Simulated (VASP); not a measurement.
## CuSn (Sorosite) under changes of volume

One of the cells (19.719 Å³/atom); the others are scaled copies at fixed shape and fractional positions:

```
Sn Cu
1.0
     4.21775    0.00000    0.00000
    -2.10887    3.65268    0.00000
     0.00000    0.00000    5.11968
Sn Cu
2 2
Cartesian
  2.1089 1.2176 3.8398
  0.0000 2.4351 1.2799
  0.0000 0.0000 2.5598
  0.0000 0.0000 0.0000
```

| Property | Result |
| --- | --- |
| Program | VASP 6.6.1 |
| Functional | PBEsol |
| Potentials or basis | VASP PAW PBE potentials, release 64 (Sn_d, Cu) |
| Cutoff | 520 eV |
| k mesh | 7 × 7 × 5 |
| Occupations | fermi-dirac, width 0.05 eV |
| Spin | no spin polarisation |

```tsv
volume (Å³/atom)	energy over the lowest point (meV/atom)	pressure (GPa)
18.172	0.00	0.9
18.559	0.02	-1.0
18.945	4.45	-2.7
19.719	24.37	-5.5
20.105	38.94	-6.6
20.492	?	?
```

What does the run at 20.492 Å³/atom give?

Energy over the lowest point 56.04 meV/atom; pressure -7.6 GPa.

Worked out: A Birch-Murnaghan fit of order 3 (a polynomial in V^(-2/3)) to the other rows has its minimum at 18.36 Å³/atom with B0 = V·E''(V) = 92 GPa and B' = 5.3 at fixed shape and positions, which overstates the stiffness. It gives 56.11 meV/atom at 20.492 Å³/atom, against the run's 56.04, and -dE/dV = -7.6 GPa, against -7.6.

Energies are extrapolated to zero smearing.

Caveats: the PAW data sets were made with another functional, which shifts forces and pressure a little.

Run times: 6 timed runs behind this (PBEsol equation of state; inputs of 4 atoms) took 53 to 65 s of wall time each (median 58 s), on one MPI rank of Intel Xeon Platinum 8488C (Sapphire Rapids). Launch command: `mpirun -np 1 vasp_std > vasp.out`. The hosts were shared with other jobs.
